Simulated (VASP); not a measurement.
# HfIr3 (Pm-3m) in VASP: notebook, part 2 of 2

VASP 6.6.1. The steps go on from the part before.

### 4 Single point, r2SCAN

This run uses another cell than the first one, of 15.32 Å³/atom.

Contents of POSCAR:

```
HfIr3
1.0
    3.9421584362      0.0000000000      0.0000000000
    0.0000000000      3.9421584362      0.0000000000
    0.0000000000      0.0000000000      3.9421584362
Hf Ir
1 3
Direct
    0.0000000000      0.0000000000      0.0000000000
    0.0000000000      0.5000000000      0.5000000000
    0.5000000000      0.0000000000      0.5000000000
    0.5000000000      0.5000000000      0.0000000000
```

Contents of INCAR.step1:

```
ALGO = Normal ; EDIFF = 1E-4
ENCUT = 520 ; GGA = PE
ISMEAR = 0 ; LASPH = True
LCHARG = False ; LREAL = False
LWAVE = True ; NBANDS = 26
NELM = 60 ; PREC = Accurate
SIGMA = 0.1
```

Contents of INCAR.step2:

```
ALGO = Normal ; EDIFF = 1E-6
ENCUT = 520 ; ISIF = 2
ISMEAR = 0 ; ISTART = 1
LASPH = True ; LCHARG = True
LELF = True ; LMIXTAU = True
LREAL = False ; LVHAR = True
LWAVE = False ; METAGGA = R2SCAN
NBANDS = 26 ; NELM = 60
PREC = Accurate ; SIGMA = 0.1
```

Contents of KPOINTS:

```
k-points
0
Gamma
  12 12 12
```

Potentials or basis: VASP PAW PBE potentials, release 64 (Hf_pv, Ir).

Started as:

```
> cat potpaw_PBE.64/Hf_pv/POTCAR potpaw_PBE.64/Ir/POTCAR > POTCAR
> cp INCAR.step1 INCAR
> mpirun -np 1 vasp_std > vasp.out
> cp INCAR.step2 INCAR
> mpirun -np 1 vasp_std > vasp.out
```

OUTCAR:

```text
EDIFF = 1E-6
   ENCUT = 520
   ISIF = 2
   ISMEAR = 0
   ISTART = 1
   LASPH = True
   LREAL = False
   METAGGA = R2SCAN
   NELM = 60
   PREC = Accurate

 ion  position               nearest neighbor table
   1  0.000  0.000  0.000-   2 2.79   3 2.79   4 2.79   2 2.79   3 2.79   2 2.79   4 2.79   2 2.79
                             3 2.79   4 2.79   3 2.79   4 2.79
   2  0.000  0.500  0.500-   1 2.79   3 2.79   4 2.79   1 2.79   4 2.79   1 2.79   3 2.79   1 2.79
                             3 2.79   4 2.79   4 2.79   3 2.79
   3  0.500  0.000  0.500-   1 2.79   2 2.79   4 2.79   1 2.79   4 2.79   2 2.79   4 2.79   4 2.79
                             1 2.79   2 2.79   1 2.79   2 2.79
   4  0.500  0.500  0.000-   1 2.79   2 2.79   3 2.79   2 2.79   3 2.79   1 2.79   3 2.79   3 2.79
                             1 2.79   2 2.79   2 2.79   1 2.79

  LATTYP: Found a simple cubic cell.
 ALAT       =     3.9421584362

  Lattice vectors:

 A1 = (   3.9421584362,   0.0000000000,   0.0000000000)
 A2 = (   0.0000000000,   3.9421584362,   0.0000000000)
 A3 = (   0.0000000000,   0.0000000000,   3.9421584362)

Analysis of symmetry for initial positions (statically):
=====================================================================
 Subroutine PRICEL returns:
 Original cell was already a primitive cell.

 Routine SETGRP: Setting up the symmetry group for a
 simple cubic supercell.

 Subroutine GETGRP returns: Found 48 space group operations
 (whereof 48 operations were pure point group operations)
 out of a pool of 48 trial point group operations.

The static configuration has the point symmetry O_h .

Analysis of symmetry for dynamics (positions and initial velocities):
=====================================================================
 Subroutine PRICEL returns:
 Original cell was already a primitive cell.

 Routine SETGRP: Setting up the symmetry group for a
 simple cubic supercell.

[... 121 lines left out ...]
   EMIN   =  10.00;   EMAX   =-10.00  energy-range for DOS
   EFERMI =   0.00;   METHOD = LEGACY
   ISMEAR =     0;   SIGMA  =   0.10  broadening in eV -4-tet -1-fermi 0-gaus
   EFERMI_NEDOS =   21; number of points for ismear=-14 and -15
   IALGO  =     38    algorithm
   IMIX   =      4    mixing-type and parameters
     AMIX     =   0.40;   BMIX     =  1.00
     AMIX_MAG =   1.60;   BMIX_MAG =  1.00
  volume/ion in A,a.u.               =      15.32       103.36
  Fermi-wavevector in a.u.,A,eV,Ry     =   1.383804  2.615011 26.053990  1.914914
  Thomas-Fermi vector in A             =   2.508368
   LORBIT       =      0    0 simple, 1 ext, 2 COOP (PROOUT), +10 PAW based schemes
   METAGGA = R2SCAN    functional components
   LHFCALC =     F    Hartree Fock is set to
   AEXX    =    0.0000 exact exchange contribution
   IVDW    =     0    specifies the selected vdW correction
   LEPSILON=     F    determine dielectric tensor
   LRPA    =     F    only Hartree local field effects (RPA)
 non-spin polarized calculation
 Gauss-broadening in eV      SIGMA  =   0.10
  energy-cutoff  :      520.00
  volume of cell :       61.26
 maximum number of plane-waves:      1675
 NGX is ok and might be reduce to    30
   NGX = 15   NGY = 15   NGZ = 15

 number of electron      36.9999998 magnetization

 Free energy of the ion-electron system (eV)
  ---------------------------------------------------
  ext. energy  EPLUGINS =         0.00000000
  ---------------------------------------------------
  free energy    TOTEN  =      -205.82605251 eV

  energy without entropy =     -205.81195165  energy(sigma->0) =     -205.81900208

 E-fermi :   8.0981     XC(G=0): -14.6291

 val. band max:        8.0873836070   @ k =   0.2500   0.2500   0.0000
 cond. band min:       8.0994594023   @ k =   0.1667   0.0000   0.0000
 fundamental gap:      0.0120757953
 Fermi energy:         8.0980957991

 k-point     1 :       0.0000    0.0000    0.0000
  band No.  band energies     occupation
      1     -23.0139      2.00000
      2     -23.0139      2.00000
      3     -23.0139      2.00000
      4      -1.7313      2.00000
      5       1.5826      2.00000
      6       1.5943      2.00000
[... 685 lines left out ...]
     25      12.3817      0.00000
     26      15.1850      0.00000

 [... further k-points ...]
[... 5 lines left out ...]
  --------------------------------------------------------------------------------------
  -------------------------------------------------------------------------------------
  Total        0.0251537      0.0251537      0.0251537      0.0000000      0.0000000     -0.0000000
  in kB        0.6578251      0.6578251      0.6578251      0.0000000      0.0000000     -0.0000000
  external PRESSURE =       0.6578251 kB  Pullay stress =       0.0000000 kB

 VOLUME and BASIS-vectors are now :
 -----------------------------------------------------------------------------
  energy-cutoff  :      520.00
  volume of cell :       61.26
      direct lattice vectors                 reciprocal lattice vectors
     3.942158436  0.000000000  0.000000000     0.253668140  0.000000000  0.000000000
     0.000000000  3.942158436  0.000000000     0.000000000  0.253668140  0.000000000
     0.000000000  0.000000000  3.942158436     0.000000000  0.000000000  0.253668140

 POSITION                                       TOTAL-FORCE (eV/Angst)
 -----------------------------------------------------------------------------------
      0.00000      0.00000      0.00000         0.000000      0.000000      0.000000
      0.00000      1.97108      1.97108         0.000000      0.000000      0.000000
      1.97108      0.00000      1.97108         0.000000      0.000000      0.000000
      1.97108      1.97108      0.00000         0.000000      0.000000      0.000000
 -----------------------------------------------------------------------------------
    total drift:                                0.000000      0.000000     -0.000000

  FREE ENERGIE OF THE ION-ELECTRON SYSTEM (eV)
  ---------------------------------------------------
  free  energy   TOTEN  =      -205.8260525147 eV

  energy  without entropy=     -205.8119516512  energy(sigma->0) =     -205.81900208
```

OUTCAR.step1:

```text
EDIFF = 1E-4
   ENCUT = 520
   GGA = PE
   ISMEAR = 0
[... 929 lines left out ...]
      0.00000      0.00000      0.00000         0.000000      0.000000      0.000000
      0.00000      1.97108      1.97108         0.000000      0.000000      0.000000
      1.97108      0.00000      1.97108         0.000000      0.000000      0.000000
      1.97108      1.97108      0.00000         0.000000      0.000000      0.000000
 -----------------------------------------------------------------------------------
    total drift:                                0.000000      0.000000     -0.000000

  FREE ENERGIE OF THE ION-ELECTRON SYSTEM (eV)
  ---------------------------------------------------
  free  energy   TOTEN  =       -39.6895218906 eV

  energy  without entropy=      -39.6739905035  energy(sigma->0) =      -39.68175620
```

OSZICAR.step1:

```text
N       E                     dE             d eps       ncg     rms          rms(c)
DAV:   1     0.329735534563E+03    0.32974E+03   -0.17145E+04  4368   0.139E+03
DAV:   2    -0.206561157906E+02   -0.35039E+03   -0.33399E+03  4374   0.430E+02
DAV:   3    -0.411896780142E+02   -0.20534E+02   -0.19492E+02  5506   0.966E+01
DAV:   4    -0.418557620635E+02   -0.66608E+00   -0.66101E+00  5252   0.177E+01
DAV:   5    -0.418729158119E+02   -0.17154E-01   -0.17138E-01  5314   0.261E+00    0.731E+01
DAV:   6    -0.401051174707E+02    0.17678E+01   -0.50443E+00  5734   0.196E+01    0.336E+01
DAV:   7    -0.397632587065E+02    0.34186E+00   -0.12511E+00  5584   0.615E+00    0.147E+01
DAV:   8    -0.396974140220E+02    0.65845E-01   -0.43164E-01  5618   0.589E+00    0.295E+00
DAV:   9    -0.396905441258E+02    0.68699E-02   -0.36098E-02  5106   0.181E+00    0.182E+00
DAV:  10    -0.396895398090E+02    0.10043E-02   -0.33653E-03  5294   0.295E-01    0.315E-01
DAV:  11    -0.396895218906E+02    0.17918E-04   -0.18607E-04  3752   0.112E-01
   1 F= -.39689522E+02 E0= -.39681756E+02  d E =-.155314E-01
```

It took 4.1 min on 1 thread of Intel Xeon 6975P-C (Granite Rapids), shared host; peak memory 0.25 GiB.

Results:

```
Free energy            : -205.8261 eV
Pressure               : 0.1 GPa
Band gap on the k mesh : zero (an odd number of electrons rules out a gap without spin polarisation)
```

Levels at points of the mesh, in eV from the Fermi level:
```csv
k point,band 17,band 18,band 19,band 20,band 21,band 22
"(0.00, 0.00, 0.00)",2.05,2.05,2.05,2.98,2.98,2.98
"(0.50, 0.00, 0.00)",-1.11,-1.11,0.33,2.05,2.19,2.19
"(0.50, 0.50, 0.00)",-1.67,-1.60,-0.82,-0.57,3.14,3.14
"(0.50, 0.50, 0.50)",0.78,0.78,0.78,1.48,1.48,1.48
```

Caveat: the PAW data sets were made with another functional, which shifts forces and pressure a little; spin-orbit coupling is left out, which moves the levels of the heavy elements.

### 5 Single point, r2SCAN (15.78 Å³/atom)

This run uses another cell than the first one, of 15.78 Å³/atom.

Contents of POSCAR:

```
HfIr3
1.0
    3.9811922464      0.0000000000      0.0000000000
    0.0000000000      3.9811922464      0.0000000000
    0.0000000000      0.0000000000      3.9811922464
Hf Ir
1 3
Direct
    0.0000000000      0.0000000000      0.0000000000
    0.0000000000      0.5000000000      0.5000000000
    0.5000000000      0.0000000000      0.5000000000
    0.5000000000      0.5000000000      0.0000000000
```

Contents of INCAR.step1:

```
SYSTEM = HfIr3
PREC     = Accurate       ! precision mode
ENCUT    = 520            ! plane-wave cutoff, eV
ISMEAR   = 0              ! smearing method
SIGMA    = 0.1            ! smearing width, eV
LREAL    = .FALSE.        ! projectors in reciprocal space
LASPH    = .TRUE.         ! aspherical terms in the spheres
NELM     = 80             ! most SCF steps
NBANDS   = 26             ! bands
GGA      = PE             ! functional
ALGO     = Normal         ! electronic algorithm
EDIFF    = 1E-4           ! SCF threshold, eV
LWAVE    = .TRUE.         ! write WAVECAR
LCHARG   = .FALSE.        ! write CHGCAR
```

Contents of INCAR.step2:

```
SYSTEM = HfIr3
PREC     = Accurate       ! precision mode
ENCUT    = 520            ! plane-wave cutoff, eV
EDIFF    = 1E-6           ! SCF threshold, eV
ISMEAR   = 0              ! smearing method
SIGMA    = 0.1            ! smearing width, eV
LREAL    = .FALSE.        ! projectors in reciprocal space
LASPH    = .TRUE.         ! aspherical terms in the spheres
NELM     = 80             ! most SCF steps
ALGO     = Normal         ! electronic algorithm
ISIF     = 2              ! what is computed and relaxed
LWAVE    = .FALSE.        ! write WAVECAR
LCHARG   = .TRUE.         ! write CHGCAR
METAGGA  = R2SCAN         ! meta-GGA
LMIXTAU  = .TRUE.       
LELF     = .TRUE.         ! ELF
LVHAR    = .TRUE.       
NBANDS   = 26             ! bands
ISTART   = 1
```

Contents of KPOINTS:

```
regular mesh
0
G
  12 12 12
  0 0 0
```

Started as:

```
> cat potpaw_PBE.64/Hf_pv/POTCAR potpaw_PBE.64/Ir/POTCAR > POTCAR
> cp INCAR.step1 INCAR
> mpirun -np 1 vasp_std > vasp.out
> cp INCAR.step2 INCAR
> mpirun -np 1 vasp_std > vasp.out
```

Run time: 4.2 min. Hardware: 1 thread of Intel Xeon 6975P-C (Granite Rapids), shared host; peak memory 0.26 GiB.

Results (log left out):

| Quantity | Value |
| --- | --- |
| Free energy | -205.7779 eV |
| Pressure | -8.3 GPa |
| Band gap on the k mesh | zero (an odd number of electrons rules out a gap without spin polarisation) |

Levels at points of the mesh, in eV from the Fermi level:
| k point | band 17 | band 18 | band 19 | band 20 | band 21 | band 22 |
| --- | --- | --- | --- | --- | --- | --- |
| (0.00, 0.00, 0.00) | 1.95 | 1.95 | 1.95 | 2.89 | 2.89 | 2.89 |
| (0.50, 0.00, 0.00) | -1.06 | -1.06 | 0.31 | 1.95 | 2.16 | 2.16 |
| (0.50, 0.50, 0.00) | -1.60 | -1.51 | -0.79 | -0.54 | 3.07 | 3.07 |
| (0.50, 0.50, 0.50) | 0.73 | 0.73 | 0.73 | 1.41 | 1.41 | 1.41 |

Caveat: the cell stands under tension; the PAW data sets were made with another functional, which shifts forces and pressure a little; spin-orbit coupling is left out, which moves the levels of the heavy elements.

### 6 Summary

| cell | gap on the mesh (eV) | pressure (GPa) |
| --- | --- | --- |
| a = 3.862 Å, 4 atoms | none | 21.9 |
| a = 3.902 Å, 4 atoms | none | 10.0 |
| a = 3.942 Å, 4 atoms | none | 0.1 |
| a = 3.981 Å, 4 atoms | none | -8.3 |

Alike in all rows: task single point; level r2SCAN; potentials or basis VASP PAW PBE potentials, release 64 (Hf_pv, Ir); no spin polarisation; k mesh 12 × 12 × 12; cutoff (eV) 520; smearing gaussian 0.1 eV.

Caveats: the PAW data sets were made with another functional, which shifts forces and pressure a little; spin-orbit coupling is left out, which moves the levels of the heavy elements; the cell stands under pressure (at least some runs); the cell stands under tension (at least some runs).

Absolute energies hang on the potentials; compare differences alone.
